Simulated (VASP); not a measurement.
# TlBi (Pm-3m) in VASP: notebook, part 2 of 2

VASP 6.6.1. The steps go on from the part before.

## Step 4: Single point, PBEsol (one atom moved)

The input, INCAR:

```
PREC = Accurate
ENCUT = 520
EDIFF = 1E-7
ISMEAR = 0
SIGMA = 0.1
LREAL = False
LASPH = True
NELM = 100
ALGO = Fast
ISIF = 2
LWAVE = False
LCHARG = False
GGA = PS
NBANDS = 21
```

The input, KPOINTS:

```
regular mesh
0
Gamma
  10 10 10
```

The input, POSCAR:

```
TlBi
1.0
    3.9917090000      0.0000000000      0.0000000000
    0.0000000000      3.9917090000      0.0000000000
    0.0000000000      0.0000000000      3.9917090000
Tl Bi
1 1
Direct
    0.0000000000      0.0000000000      0.0000000000
    0.5939447239      0.5000000000      0.5000000000
```

Potentials or basis: VASP PAW PBE potentials, release 64 (Tl_d, Bi_d).

The run is started by

```bash
> cat potpaw_PBE.64/Tl_d/POTCAR potpaw_PBE.64/Bi_d/POTCAR > POTCAR
> mpirun -np 1 vasp_std > vasp.out
```

OUTCAR:

```text
PREC = Accurate
   ENCUT = 520
   EDIFF = 1E-7
   ISMEAR = 0
   LREAL = False
   LASPH = True
   NELM = 100
   ISIF = 2
   GGA = PS

 ion  position               nearest neighbor table
   1  0.000  0.000  0.000-   2 3.25   2 3.25   2 3.25   2 3.25   2 3.69   2 3.69   2 3.69   2 3.69

   2  0.594  0.500  0.500-   1 3.25   1 3.25   1 3.25   1 3.25   1 3.69   1 3.69   1 3.69   1 3.69

  LATTYP: Found a simple cubic cell.
 ALAT       =     3.9917090000

  Lattice vectors:

 A1 = (   3.9917090000,   0.0000000000,   0.0000000000)
 A2 = (   0.0000000000,   3.9917090000,   0.0000000000)
 A3 = (   0.0000000000,   0.0000000000,   3.9917090000)

Analysis of symmetry for initial positions (statically):
=====================================================================
 Subroutine PRICEL returns:
 Original cell was already a primitive cell.

 Routine SETGRP: Setting up the symmetry group for a
 simple cubic supercell.

 Subroutine GETGRP returns: Found  8 space group operations
 (whereof  8 operations were pure point group operations)
 out of a pool of 48 trial point group operations.

The static configuration has the point symmetry C_4v.

Analysis of symmetry for dynamics (positions and initial velocities):
=====================================================================
 Subroutine PRICEL returns:
 Original cell was already a primitive cell.

 Routine SETGRP: Setting up the symmetry group for a
 simple cubic supercell.

 Subroutine GETGRP returns: Found  8 space group operations
 (whereof  8 operations were pure point group operations)
 out of a pool of 48 trial point group operations.

The dynamic configuration has the point symmetry C_4v.

 Subroutine INISYM returns: Found  8 space group operations
 (whereof  8 operations are pure point group operations),
 and found     1 'primitive' translations

----------------------------------------------------------------------------------------

                                     Primitive cell

  volume of cell :      63.6029

  direct lattice vectors                    reciprocal lattice vectors
     3.991709000  0.000000000  0.000000000     0.250519264  0.000000000  0.000000000
     0.000000000  3.991709000  0.000000000     0.000000000  0.250519264  0.000000000
     0.000000000  0.000000000  3.991709000     0.000000000  0.000000000  0.250519264

  length of vectors
     3.991709000  3.991709000  3.991709000     0.250519264  0.250519264  0.250519264

  position of ions in fractional coordinates (direct lattice)
     0.000000000  0.000000000  0.000000000
     0.593944724  0.500000000  0.500000000

  ion indices of the primitive-cell ions
   primitive index   ion index
                 1           1
                 2           2

----------------------------------------------------------------------------------------

 KPOINTS: regular mesh

Automatic generation of k-mesh.
 Grid dimensions read from file:
 generate k-points for:   10   10   10

 Generating k-lattice:

  Cartesian coordinates                     Fractional coordinates (reciprocal lattice)
     0.025051926  0.000000000  0.000000000     0.100000000  0.000000000  0.000000000
     0.000000000  0.025051926  0.000000000     0.000000000  0.100000000  0.000000000
     0.000000000  0.000000000  0.025051926     0.000000000  0.000000000  0.100000000

  Length of vectors
     0.025051926  0.025051926  0.025051926

  Shift w.r.t. Gamma in fractional coordinates (k-lattice)
     0.000000000  0.000000000  0.000000000

 Subroutine IBZKPT returns following result:
 ===========================================

 Found    126 irreducible k-points:

 Following reciprocal coordinates:
            Coordinates               Weight
  0.000000  0.000000  0.000000      1.000000
  0.100000  0.000000  0.000000      2.000000
  0.000000  0.100000  0.000000      4.000000
  0.200000  0.000000  0.000000      2.000000
  0.000000  0.200000  0.000000      4.000000
  0.300000  0.000000  0.000000      2.000000
[... 16 lines left out ...]
  0.500000  0.100000  0.000000      4.000000
  0.000000  0.500000  0.100000      4.000000
 [... further k-points ...]
   k-points           NKPTS =    126   k-points in BZ     NKDIM =    126   number of bands    NBANDS=     21
   number of dos      NEDOS =    301   number of ions     NIONS =      2
   total plane-waves  NPLWV =  27000
   dimension x,y,z NGX =    30 NGY =   30 NGZ =   30
   dimension x,y,z NGXF=    60 NGYF=   60 NGZF=   60
   ions per type =               1   1
   NGX,Y,Z   is equivalent  to a cutoff of  12.49, 12.49, 12.49 a.u.
   NGXF,Y,Z  is equivalent  to a cutoff of  24.99, 24.99, 24.99 a.u.
 SYSTEM =  unknown system
   PREC   = accura    normal or accurate (medium, high low for compatibility)
   ISTART =      0    job   : 0-new  1-cont  2-samecut
   ICHARG =      2    charge: 1-file 2-atom 10-const
   ISPIN  =      1    spin polarized calculation?
   LNONCOLLINEAR =      F non collinear calculations
   LSORBIT =      F    spin-orbit coupling
   LASPH  =      T    aspherical Exc in radial PAW
   ENCUT  =  520.0 eV  38.22 Ry    6.18 a.u.   7.42  7.42  7.42*2*pi/ulx,y,z
   NELM   =    100;   NELMIN=  2; NELMDL= -5     # of ELM steps
   EDIFF  = 0.1E-06   stopping-criterion for ELM
   LREAL  =      F    real-space projection
   EDIFFG = 0.1E-05   stopping-criterion for IOM
   NSW    =      0    number of steps for IOM
   IBRION =     -1    ionic relax: 0-MD 1-quasi-New 2-CG
   NFREE  =      0    steps in history (QN), initial steepest desc. (CG)
   ISIF   =      2    stress and relaxation
   ISYM   =      2    0-nonsym 1-usesym 2-fastsym
   POTIM  = 0.5000    time-step for ionic-motion
   TEBEG  =    0.0;   TEEND  =   0.0 temperature during run
   PSTRESS=    0.0 pullay stress
   NELECT =      28.0000    total number of electrons
   NUPDOWN=      -1.0000    fix difference up-down
   EMIN   =  10.00;   EMAX   =-10.00  energy-range for DOS
   EFERMI =   0.00;   METHOD = LEGACY
   ISMEAR =     0;   SIGMA  =   0.10  broadening in eV -4-tet -1-fermi 0-gaus
   EFERMI_NEDOS =   21; number of points for ismear=-14 and -15
   IALGO  =     68    algorithm
   IMIX   =      4    mixing-type and parameters
     AMIX     =   0.40;   BMIX     =  1.00
     AMIX_MAG =   1.60;   BMIX_MAG =  1.00
  volume/ion in A,a.u.               =      31.80       214.61
  Fermi-wavevector in a.u.,A,eV,Ry     =   1.245380  2.353427 21.102254  1.550972
  Thomas-Fermi vector in A             =   2.379605
   LORBIT       =      0    0 simple, 1 ext, 2 COOP (PROOUT), +10 PAW based schemes
   GGA     = PS    functional components
   LHFCALC =     F    Hartree Fock is set to
   AEXX    =    0.0000 exact exchange contribution
   IVDW    =     0    specifies the selected vdW correction
   LEPSILON=     F    determine dielectric tensor
   LRPA    =     F    only Hartree local field effects (RPA)
 non-spin polarized calculation
 RMM-DIIS sequential band-by-band and
 Gauss-broadening in eV      SIGMA  =   0.10
  energy-cutoff  :      520.00
  volume of cell :       63.60
 maximum number of plane-waves:      1743
 NGX is ok and might be reduce to    30
   NGX = 15   NGY = 15   NGZ = 15

 number of electron      28.0000013 magnetization

 Free energy of the ion-electron system (eV)
  ---------------------------------------------------
  ext. energy  EPLUGINS =         0.00000000
  ---------------------------------------------------
  free energy    TOTEN  =        -6.68110755 eV

  energy without entropy =       -6.67137592  energy(sigma->0) =       -6.67624173

 E-fermi :   6.2405     XC(G=0): -10.0769

 val. band max:        6.2388928133   @ k =   0.3000   0.3000   0.1000
 cond. band min:       6.2411044019   @ k =   0.1000   0.4000   0.2000
 fundamental gap:      0.0022115886
 Fermi energy:         6.2404793924

 k-point     1 :       0.0000    0.0000    0.0000
  band No.  band energies     occupation
      1     -16.4717      2.00000
      2     -16.4683      2.00000
      3     -16.4430      2.00000
      4     -16.4415      2.00000
      5     -16.4415      2.00000
      6      -5.8292      2.00000
[... 13 lines left out ...]
     20      14.6555      0.00000
     21      17.6148      0.00000
[... 529 lines left out ...]
 k-point    24 :       0.0000    0.5000    0.1000
  band No.  band energies     occupation
      1     -16.4668      2.00000
      2     -16.4548      2.00000
      3     -16.4522      2.00000
      4     -16.4416      2.00000
      5     -16.4296      2.00000
      6      -5.2070      2.00000
[... 13 lines left out ...]
     20      14.1626      0.00000
     21      17.9126      0.00000

 [... further k-points ...]

------------------------ aborting loop because EDIFF is reached ----------------------------------------

  FORCE on cell =-STRESS in cart. coord.  units (eV):
  Direction    XX          YY          ZZ          XY          YZ          ZX
  --------------------------------------------------------------------------------------
  -------------------------------------------------------------------------------------
  Total       -1.3145382     -0.4884804     -0.4884804      0.0000000      0.0000000     -0.0000000
  in kB      -33.1136594    -12.3049850    -12.3049850      0.0000000      0.0000000     -0.0000000
  external PRESSURE =     -19.2412098 kB  Pullay stress =       0.0000000 kB

 VOLUME and BASIS-vectors are now :
 -----------------------------------------------------------------------------
  energy-cutoff  :      520.00
  volume of cell :       63.60
      direct lattice vectors                 reciprocal lattice vectors
     3.991709000  0.000000000  0.000000000     0.250519264  0.000000000  0.000000000
     0.000000000  3.991709000  0.000000000     0.000000000  0.250519264  0.000000000
     0.000000000  0.000000000  3.991709000     0.000000000  0.000000000  0.250519264

 POSITION                                       TOTAL-FORCE (eV/Angst)
 -----------------------------------------------------------------------------------
      0.00000      0.00000      0.00000         0.404386     -0.000000      0.000000
      2.37085      1.99585      1.99585        -0.404386      0.000000     -0.000000
 -----------------------------------------------------------------------------------
    total drift:                                0.000705      0.000000     -0.000001

  FREE ENERGIE OF THE ION-ELECTRON SYSTEM (eV)
  ---------------------------------------------------
  free  energy   TOTEN  =        -6.6811075481 eV

  energy  without entropy=       -6.6713759159  energy(sigma->0) =       -6.67624173
```

OSZICAR:

```text
N       E                     dE             d eps       ncg     rms          rms(c)
DAV:   1     0.229162861151E+03    0.22916E+03   -0.14735E+04  5300   0.145E+03
DAV:   2     0.761840679695E+01   -0.22154E+03   -0.21545E+03  5362   0.389E+02
DAV:   3    -0.633490253726E+01   -0.13953E+02   -0.13837E+02  6208   0.999E+01
DAV:   4    -0.670600478175E+01   -0.37110E+00   -0.37090E+00  6442   0.164E+01
DAV:   5    -0.672007632268E+01   -0.14072E-01   -0.14071E-01  6902   0.319E+00    0.260E+00
RMM:   6    -0.668723529119E+01    0.32841E-01   -0.54286E-02  5725   0.180E+00    0.175E+00
RMM:   7    -0.668139862102E+01    0.58367E-02   -0.34393E-02  5860   0.145E+00    0.585E-01
RMM:   8    -0.668102939590E+01    0.36923E-03   -0.44386E-03  6426   0.610E-01    0.371E-02
RMM:   9    -0.668110139259E+01   -0.71997E-04   -0.11394E-03  7913   0.243E-01    0.249E-02
RMM:  10    -0.668110682955E+01   -0.54370E-05   -0.13529E-04  8420   0.107E-01    0.140E-02
RMM:  11    -0.668110796224E+01   -0.11327E-05   -0.35540E-05  7533   0.536E-02    0.788E-03
RMM:  12    -0.668110762707E+01    0.33518E-06   -0.81063E-06  7946   0.212E-02    0.123E-03
RMM:  13    -0.668110748631E+01    0.14076E-06   -0.15150E-06  7918   0.924E-03    0.524E-04
RMM:  14    -0.668110754812E+01   -0.61810E-07   -0.25532E-07  3984   0.389E-03
   1 F= -.66811075E+01 E0= -.66762417E+01  d E =-.973163E-02
```

stdout:

```text
POSCAR found type information on POSCAR TlBi
 POSCAR found :  2 types and       2 ions
 scaLAPACK will be used
 -----------------------------------------------------------------------------
|                                                                             |
|                                                                             |
|     You enforced a specific xc type in the INCAR file but a different       |
|     I HOPE YOU KNOW WHAT YOU ARE DOING!                                     |
|                                                                             |
 -----------------------------------------------------------------------------

 LDA part: xc-table for (Slater+PW92), standard interpolation
 POSCAR, INCAR and KPOINTS ok, starting setup
 FFT: planning ... GRIDC
 FFT: planning ... GRID_SOFT
 FFT: planning ... GRID
 WAVECAR not read
 entering main loop
```

Wall time 60 s (1 thread of Intel Xeon 6975P-C (Granite Rapids), shared host); peak memory 0.28 GiB.

What came out:

```yaml
Free_energy: -6.6811 eV
Pressure: -1.9 GPa
Largest_force: 0.404 eV/Å
Band_gap_on_the_k_mesh: none (metal or under the smearing width)
```

Forces on the atoms (eV/Å):
```
Tl   0.404  0.000  0.000
Bi  -0.404  0.000  0.000
```

Stress tensor (GPa, compression positive):
```
-3.31  0.00  0.00
 0.00 -1.23  0.00
 0.00  0.00 -1.23
```

Levels at points of the mesh, in eV from the Fermi level:
```csv
k point,band 11,band 12,band 13,band 14,band 15,band 16,band 17,band 18
"(0.00, 0.00, 0.00)",-11.12,-4.53,-0.44,-0.44,-0.13,4.26,4.90,7.82
"(0.50, 0.00, 0.00)",-10.88,-6.96,0.65,1.14,1.14,1.92,4.35,4.35
"(0.00, 0.50, 0.00)",-10.77,-7.28,0.91,1.27,1.44,2.02,3.91,4.10
"(0.50, 0.50, 0.00)",-9.73,-5.68,-3.58,-3.29,1.88,5.13,5.17,5.28
"(0.00, 0.50, 0.50)",-9.61,-5.38,-3.75,-3.75,1.97,5.31,5.61,5.61
"(0.50, 0.50, 0.50)",-9.59,-4.41,-1.88,-1.88,-1.44,0.21,0.64,0.64
```

Caveat: the PAW data sets were made with another functional, which shifts forces and pressure a little; spin-orbit coupling is left out, which moves the levels of the heavy elements.
